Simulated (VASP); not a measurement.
# Y2H2C (P-3m1) in VASP: a series of runs, part 2 of 3

VASP 6.6.1. Earlier steps stand in the parts before.

**3. Single point, r2SCAN**

Input file POSCAR:

```
Y2H2C
1.0
    3.6656563390      0.0000000000      0.0000000000
   -1.8328281695      3.1745515112      0.0000000000
    0.0000000000      0.0000000000      6.0037894296
Y H C
2 2 1
Direct
    0.3333333333      0.6666666667      0.2246221155
    0.6666666667      0.3333333333      0.7753778845
    0.3333333333      0.6666666667      0.6103414013
    0.6666666667      0.3333333333      0.3896585987
    0.0000000000      0.0000000000      0.0000000000
```

Input file INCAR.step1:

```
SYSTEM = Y2H2C
PREC = Accurate
ENCUT = 520
ISMEAR = -1
SIGMA = 0.1
LREAL = .FALSE.
LASPH = .TRUE.
NELM = 60
NBANDS = 22
GGA = PE
ALGO = Normal
EDIFF = 1E-4
LWAVE = .TRUE.
LCHARG = .FALSE.
```

Input file INCAR.step2:

```
SYSTEM = Y2H2C
PREC = Accurate
ENCUT = 520
EDIFF = 1E-7
ISMEAR = -1
SIGMA = 0.1
LREAL = .FALSE.
LASPH = .TRUE.
NELM = 60
ALGO = Normal
ISIF = 2
LWAVE = .FALSE.
LCHARG = .FALSE.
METAGGA = R2SCAN
LMIXTAU = .TRUE.
NBANDS = 22
ISTART = 1
```

Input file KPOINTS:

```
Automatic mesh
0
G
  10 10 5
  0 0 0
```

Potentials or basis: VASP PAW PBE potentials, release 64 (Y_sv, H, C).

Started as:

```bash
$ cat potpaw_PBE.64/Y_sv/POTCAR potpaw_PBE.64/H/POTCAR potpaw_PBE.64/C/POTCAR > POTCAR
$ cp INCAR.step1 INCAR
$ mpirun -np 1 vasp_std > vasp.out
$ cp INCAR.step2 INCAR
$ mpirun -np 1 vasp_std > vasp.out
```

OUTCAR:

```text
SYSTEM = Y2H2C
   PREC = Accurate
   ENCUT = 520
   EDIFF = 1E-7
   ISMEAR = -1
   LREAL = .FALSE.
   LASPH = .TRUE.
   NELM = 60
   ISIF = 2
   METAGGA = R2SCAN
   ISTART = 1

 ion  position               nearest neighbor table
   1  0.333  0.667  0.225-   3 2.32   4 2.34   4 2.34   4 2.34   5 2.51   5 2.51   5 2.51   2 3.43
                             2 3.43   2 3.43   2 3.93   2 3.93   2 3.93
   2  0.667  0.333  0.775-   4 2.32   3 2.34   3 2.34   3 2.34   5 2.51   5 2.51   5 2.51   1 3.43
                             1 3.43   1 3.43   1 3.93   1 3.93   1 3.93
   3  0.333  0.667  0.610-   1 2.32   2 2.34   2 2.34   2 2.34
   4  0.667  0.333  0.390-   2 2.32   1 2.34   1 2.34   1 2.34
   5  0.000  0.000  0.000-   1 2.51   2 2.51   2 2.51   1 2.51   2 2.51   1 2.51

  LATTYP: Found a hexagonal cell.
 ALAT       =     3.6656563390
 C/A-ratio  =     1.6378484163

  Lattice vectors:

 A1 = (   3.6656563390,   0.0000000000,   0.0000000000)
 A2 = (  -1.8328281695,   3.1745515112,   0.0000000000)
 A3 = (   0.0000000000,   0.0000000000,   6.0037894296)

Analysis of symmetry for initial positions (statically):
=====================================================================
 Subroutine PRICEL returns:
 Original cell was already a primitive cell.

 Routine SETGRP: Setting up the symmetry group for a
 hexagonal supercell.

 Subroutine GETGRP returns: Found 12 space group operations
 (whereof 12 operations were pure point group operations)
 out of a pool of 24 trial point group operations.

The static configuration has the point symmetry D_3d.

Analysis of symmetry for dynamics (positions and initial velocities):
=====================================================================
 Subroutine PRICEL returns:
 Original cell was already a primitive cell.

 Routine SETGRP: Setting up the symmetry group for a
 hexagonal supercell.

 Subroutine GETGRP returns: Found 12 space group operations
[... 128 lines left out ...]
     AMIX     =   0.40;   BMIX     =  1.00
     AMIX_MAG =   1.60;   BMIX_MAG =  1.00
  volume/ion in A,a.u.               =      13.97        94.29
  Fermi-wavevector in a.u.,A,eV,Ry     =   1.207001  2.280901 19.821669  1.456852
  Thomas-Fermi vector in A             =   2.342652
   LORBIT       =      0    0 simple, 1 ext, 2 COOP (PROOUT), +10 PAW based schemes
   METAGGA = R2SCAN    functional components
   LHFCALC =     F    Hartree Fock is set to
   AEXX    =    0.0000 exact exchange contribution
   IVDW    =     0    specifies the selected vdW correction
   LEPSILON=     F    determine dielectric tensor
   LRPA    =     F    only Hartree local field effects (RPA)
 non-spin polarized calculation
  energy-cutoff  :      520.00
  volume of cell :       69.86
 maximum number of plane-waves:      1906
   NGX = 13   NGY = 13   NGZ = 23

 number of electron      28.0000000 magnetization

 Free energy of the ion-electron system (eV)
  ---------------------------------------------------
  ext. energy  EPLUGINS =         0.00000000
  ---------------------------------------------------
  free energy    TOTEN  =       -60.89601860 eV

  energy without entropy =      -60.88515181  energy(sigma->0) =      -60.89058521

 E-fermi :   3.1400     XC(G=0): -10.6457

 val. band max:        3.1331205364   @ k =   0.5000  -0.0000   0.0000
 cond. band min:       3.1897227985   @ k =   0.1000   0.0000   0.0000
 fundamental gap:      0.0566022621
 Fermi energy:         3.1400402216

 k-point     1 :       0.0000    0.0000    0.0000
  band No.  band energies     occupation
      1     -39.8959      2.00000
      2     -39.8211      2.00000
      3     -19.6470      2.00000
      4     -19.0787      2.00000
      5     -19.0787      2.00000
      6     -19.0082      2.00000
[... 589 lines left out ...]
     21       9.6570      0.00000
     22      10.2646      0.00000

 [... further k-points ...]

------------------------ aborting loop because EDIFF is reached ----------------------------------------

  FORCE on cell =-STRESS in cart. coord.  units (eV):
  Direction    XX          YY          ZZ          XY          YZ          ZX
  --------------------------------------------------------------------------------------
  -------------------------------------------------------------------------------------
  Total       -0.0428662     -0.0428662     -0.0505187      0.0000000     -0.0000000     -0.0000000
  in kB       -0.9830293     -0.9830293     -1.1585183      0.0000000     -0.0000000     -0.0000000
  external PRESSURE =      -1.0415256 kB  Pullay stress =       0.0000000 kB

 VOLUME and BASIS-vectors are now :
 -----------------------------------------------------------------------------
  energy-cutoff  :      520.00
  volume of cell :       69.86
      direct lattice vectors                 reciprocal lattice vectors
     3.665656339  0.000000000  0.000000000     0.272802442  0.157502563  0.000000000
    -1.832828169  3.174551511  0.000000000     0.000000000  0.315005126  0.000000000
     0.000000000  0.000000000  6.003789430     0.000000000  0.000000000  0.166561471

 POSITION                                       TOTAL-FORCE (eV/Angst)
 -----------------------------------------------------------------------------------
     -0.00000      2.11637      1.34858         0.000000     -0.000000      0.004990
      1.83283      1.05818      4.65521        -0.000000      0.000000     -0.004990
     -0.00000      2.11637      3.66436         0.000000      0.000000     -0.000888
      1.83283      1.05818      2.33943        -0.000000      0.000000      0.000888
      0.00000      0.00000      0.00000        -0.000000      0.000000     -0.000000
 -----------------------------------------------------------------------------------
    total drift:                               -0.000000      0.000000      0.000000

  FREE ENERGIE OF THE ION-ELECTRON SYSTEM (eV)
  ---------------------------------------------------
  free  energy   TOTEN  =       -60.8960185961 eV

  energy  without entropy=      -60.8851518147  energy(sigma->0) =      -60.89058521
```

OUTCAR.step1:

```text
SYSTEM = Y2H2C
   PREC = Accurate
   ENCUT = 520
   ISMEAR = -1
   LREAL = .FALSE.
   LASPH = .TRUE.
[... 834 lines left out ...]
     -0.00000      2.11637      3.66436        -0.000000      0.000000      0.013829
      1.83283      1.05818      2.33943        -0.000000     -0.000000     -0.013829
      0.00000      0.00000      0.00000        -0.000000      0.000000      0.000000
 -----------------------------------------------------------------------------------
    total drift:                               -0.000000      0.000000      0.000000

  FREE ENERGIE OF THE ION-ELECTRON SYSTEM (eV)
  ---------------------------------------------------
  free  energy   TOTEN  =       -31.6242242779 eV

  energy  without entropy=      -31.6055743232  energy(sigma->0) =      -31.61489930
```

It took 8.7 min on 1 thread of Oxide Virtual Turin-like, shared host; peak memory 0.24 GiB.

What came out:

- Free energy: -60.8960 eV
- Pressure: -0.1 GPa
- Largest force: 0.005 eV/Å
- Band gap on the k mesh: zero (bands 14 and 15 overlap by 0.57 eV)

Forces in eV/Å, atoms in the order of the input:
```
Y    0.000  0.000  0.005
Y    0.000  0.000 -0.005
H    0.000  0.000 -0.001
H    0.000  0.000  0.001
C    0.000  0.000  0.000
```

Levels at points of the mesh, in eV from the Fermi level:
| k point | band 11 | band 12 | band 13 | band 14 | band 15 | band 16 | band 17 | band 18 |
| --- | --- | --- | --- | --- | --- | --- | --- | --- |
| (0.00, 0.00, 0.00) | -4.36 | -0.78 | -0.78 | 0.56 | 2.77 | 3.13 | 3.13 | 3.74 |
| (0.50, 0.00, 0.00) | -3.81 | -1.61 | -0.83 | -0.76 | -0.01 | 4.59 | 4.88 | 5.22 |

Caveat: the PAW data sets were made with another functional, which shifts forces and pressure a little.

**4. Single point, r2SCAN**

This run uses another cell than the first one, of 13.13 Å³/atom.

Input file POSCAR:

```
Y2H2C
1.0
    3.5908260285     -0.0000000029      0.0000000000
   -1.7954130118      3.1097465627      0.0000000000
    0.0000000000      0.0000000000      5.8812287200
Y H C
2 2 1
Direct
    0.3333333333      0.6666666667      0.2275073192
    0.6666666667      0.3333333333      0.7724926808
    0.3333333333      0.6666666667      0.6100923482
    0.6666666667      0.3333333333      0.3899076518
    0.0000000000      0.0000000000      0.0000000000
```

INCAR.step1 is that of step 3.

Input file INCAR.step2:

```
SYSTEM = Y2H2C
PREC = Accurate
ENCUT = 520
EDIFF = 1E-6
ISMEAR = -1
SIGMA = 0.1
LREAL = .FALSE.
LASPH = .TRUE.
NELM = 60
ALGO = Normal
ISIF = 2
LWAVE = .FALSE.
LCHARG = .TRUE.
METAGGA = R2SCAN
LMIXTAU = .TRUE.
LELF = .TRUE.
LVHAR = .TRUE.
NBANDS = 22
ISTART = 1
```

Input file KPOINTS:

```
regular mesh
0
G
  11 11 6
  0 0 0
```

Potentials or basis: VASP PAW PBE potentials, release 64 (Y_sv, H, C).

Started as:

```bash
$ cat potpaw_PBE.64/Y_sv/POTCAR potpaw_PBE.64/H/POTCAR potpaw_PBE.64/C/POTCAR > POTCAR
$ cp INCAR.step1 INCAR
$ mpirun -np 1 vasp_std > vasp.out
$ cp INCAR.step2 INCAR
$ mpirun -np 1 vasp_std > vasp.out
```

OUTCAR:

```text
SYSTEM = Y2H2C
   PREC = Accurate
   ENCUT = 520
   EDIFF = 1E-6
   ISMEAR = -1
   LREAL = .FALSE.
   LASPH = .TRUE.
   NELM = 60
   ISIF = 2
   METAGGA = R2SCAN
   ISTART = 1

 ion  position               nearest neighbor table
   1  0.333  0.667  0.228-   3 2.25   4 2.28   4 2.28   4 2.28   5 2.47   5 2.47   5 2.47   2 3.39
                             2 3.39   2 3.39   2 3.82   2 3.82   2 3.82
   2  0.667  0.333  0.772-   4 2.25   3 2.28   3 2.28   3 2.28   5 2.47   5 2.47   5 2.47   1 3.39
                             1 3.39   1 3.39   1 3.82   1 3.82   1 3.82
   3  0.333  0.667  0.610-   1 2.25   2 2.28   2 2.28   2 2.28
   4  0.667  0.333  0.390-   2 2.25   1 2.28   1 2.28   1 2.28
   5  0.000  0.000  0.000-   1 2.47   2 2.47   2 2.47   1 2.47   2 2.47   1 2.47

  LATTYP: Found a hexagonal cell.
 ALAT       =     3.5908260285
 C/A-ratio  =     1.6378484152

  Lattice vectors:

 A1 = (   3.5908260285,  -0.0000000029,   0.0000000000)
 A2 = (  -1.7954130118,   3.1097465627,   0.0000000000)
 A3 = (   0.0000000000,   0.0000000000,   5.8812287200)

Analysis of symmetry for initial positions (statically):
=====================================================================
 Subroutine PRICEL returns:
 Original cell was already a primitive cell.

 Routine SETGRP: Setting up the symmetry group for a
 hexagonal supercell.

 Subroutine GETGRP returns: Found 12 space group operations
 (whereof 12 operations were pure point group operations)
 out of a pool of 24 trial point group operations.

The static configuration has the point symmetry D_3d.

Analysis of symmetry for dynamics (positions and initial velocities):
=====================================================================
 Subroutine PRICEL returns:
 Original cell was already a primitive cell.

 Routine SETGRP: Setting up the symmetry group for a
 hexagonal supercell.

[... 128 lines left out ...]
   IMIX   =      4    mixing-type and parameters
     AMIX     =   0.40;   BMIX     =  1.00
     AMIX_MAG =   1.60;   BMIX_MAG =  1.00
  volume/ion in A,a.u.               =      13.13        88.64
  Fermi-wavevector in a.u.,A,eV,Ry     =   1.232154  2.328434 20.656416  1.518204
  Thomas-Fermi vector in A             =   2.366935
   LORBIT       =      0    0 simple, 1 ext, 2 COOP (PROOUT), +10 PAW based schemes
   METAGGA = R2SCAN    functional components
   LHFCALC =     F    Hartree Fock is set to
   AEXX    =    0.0000 exact exchange contribution
   IVDW    =     0    specifies the selected vdW correction
   LEPSILON=     F    determine dielectric tensor
   LRPA    =     F    only Hartree local field effects (RPA)
 non-spin polarized calculation
  energy-cutoff  :      520.00
  volume of cell :       65.67
 maximum number of plane-waves:      1804
 NGX is ok and might be reduce to    28
   NGX = 13   NGY = 13   NGZ = 21

 number of electron      27.9999999 magnetization

 Free energy of the ion-electron system (eV)
  ---------------------------------------------------
  ext. energy  EPLUGINS =         0.00000000
  ---------------------------------------------------
  free energy    TOTEN  =       -60.81016671 eV

  energy without entropy =      -60.79722307  energy(sigma->0) =      -60.80369489

 E-fermi :   3.3963     XC(G=0): -10.9379

 val. band max:        3.2527011759   @ k =  -0.0000   0.0909   0.1667
 cond. band min:       3.4101301749   @ k =   0.4545   0.0909   0.0000
 fundamental gap:      0.1574289989
 Fermi energy:         3.3963477431

 k-point     1 :       0.0000    0.0000    0.0000
  band No.  band energies     occupation
      1     -39.3276      2.00000
      2     -39.2343      2.00000
      3     -19.1908      2.00000
      4     -18.4968      2.00000
      5     -18.4968      2.00000
      6     -18.4130      2.00000
[... 589 lines left out ...]
     21       9.7262      0.00000
     22      10.9936      0.00000

 [... further k-points ...]

------------------------ aborting loop because EDIFF is reached ----------------------------------------

  FORCE on cell =-STRESS in cart. coord.  units (eV):
  Direction    XX          YY          ZZ          XY          YZ          ZX
  --------------------------------------------------------------------------------------
  -------------------------------------------------------------------------------------
  Total        2.9139520      2.9139520      2.5958957     -0.0000000      0.0000000      0.0000000
  in kB       71.0895146     71.0895146     63.3301312     -0.0000000      0.0000000      0.0000000
  external PRESSURE =      68.5030535 kB  Pullay stress =       0.0000000 kB

 VOLUME and BASIS-vectors are now :
 -----------------------------------------------------------------------------
  energy-cutoff  :      520.00
  volume of cell :       65.67
      direct lattice vectors                 reciprocal lattice vectors
     3.590826028 -0.000000003  0.000000000     0.278487455  0.160784807  0.000000000
    -1.795413012  3.109746563  0.000000000     0.000000000  0.321569614  0.000000000
     0.000000000  0.000000000  5.881228720     0.000000000  0.000000000  0.170032496

 POSITION                                       TOTAL-FORCE (eV/Angst)
 -----------------------------------------------------------------------------------
      0.00000      2.07316      1.33802         0.000000      0.000000      0.010715
      1.79541      1.03658      4.54321         0.000000     -0.000000     -0.010715
      0.00000      2.07316      3.58809        -0.000000      0.000000      0.000027
      1.79541      1.03658      2.29314        -0.000000     -0.000000     -0.000027
      0.00000      0.00000      0.00000        -0.000000      0.000000      0.000000
 -----------------------------------------------------------------------------------
    total drift:                                0.000000     -0.000000     -0.000000

  FREE ENERGIE OF THE ION-ELECTRON SYSTEM (eV)
  ---------------------------------------------------
  free  energy   TOTEN  =       -60.8101667089 eV

  energy  without entropy=      -60.7972230722  energy(sigma->0) =      -60.80369489
```

It took 13 min on 1 thread of Oxide Virtual Turin-like, shared host; peak memory 0.26 GiB.

Results:

- Free energy: -60.8102 eV
- Pressure: 6.9 GPa
- Largest force: 0.011 eV/Å
- Band gap on the k mesh: zero (bands 14 and 15 overlap by 0.63 eV)

Forces in eV/Å, atoms in the order of the input:
```
Y    0.000  0.000  0.011
Y    0.000  0.000 -0.011
H    0.000  0.000  0.000
H    0.000  0.000  0.000
C    0.000  0.000  0.000
```

Caveat: the cell stands under pressure; the PAW data sets were made with another functional, which shifts forces and pressure a little.

(Continued in part 3 of 3.)

The gap in the log of VASP goes by the Fermi energy; the results here count the filled bands.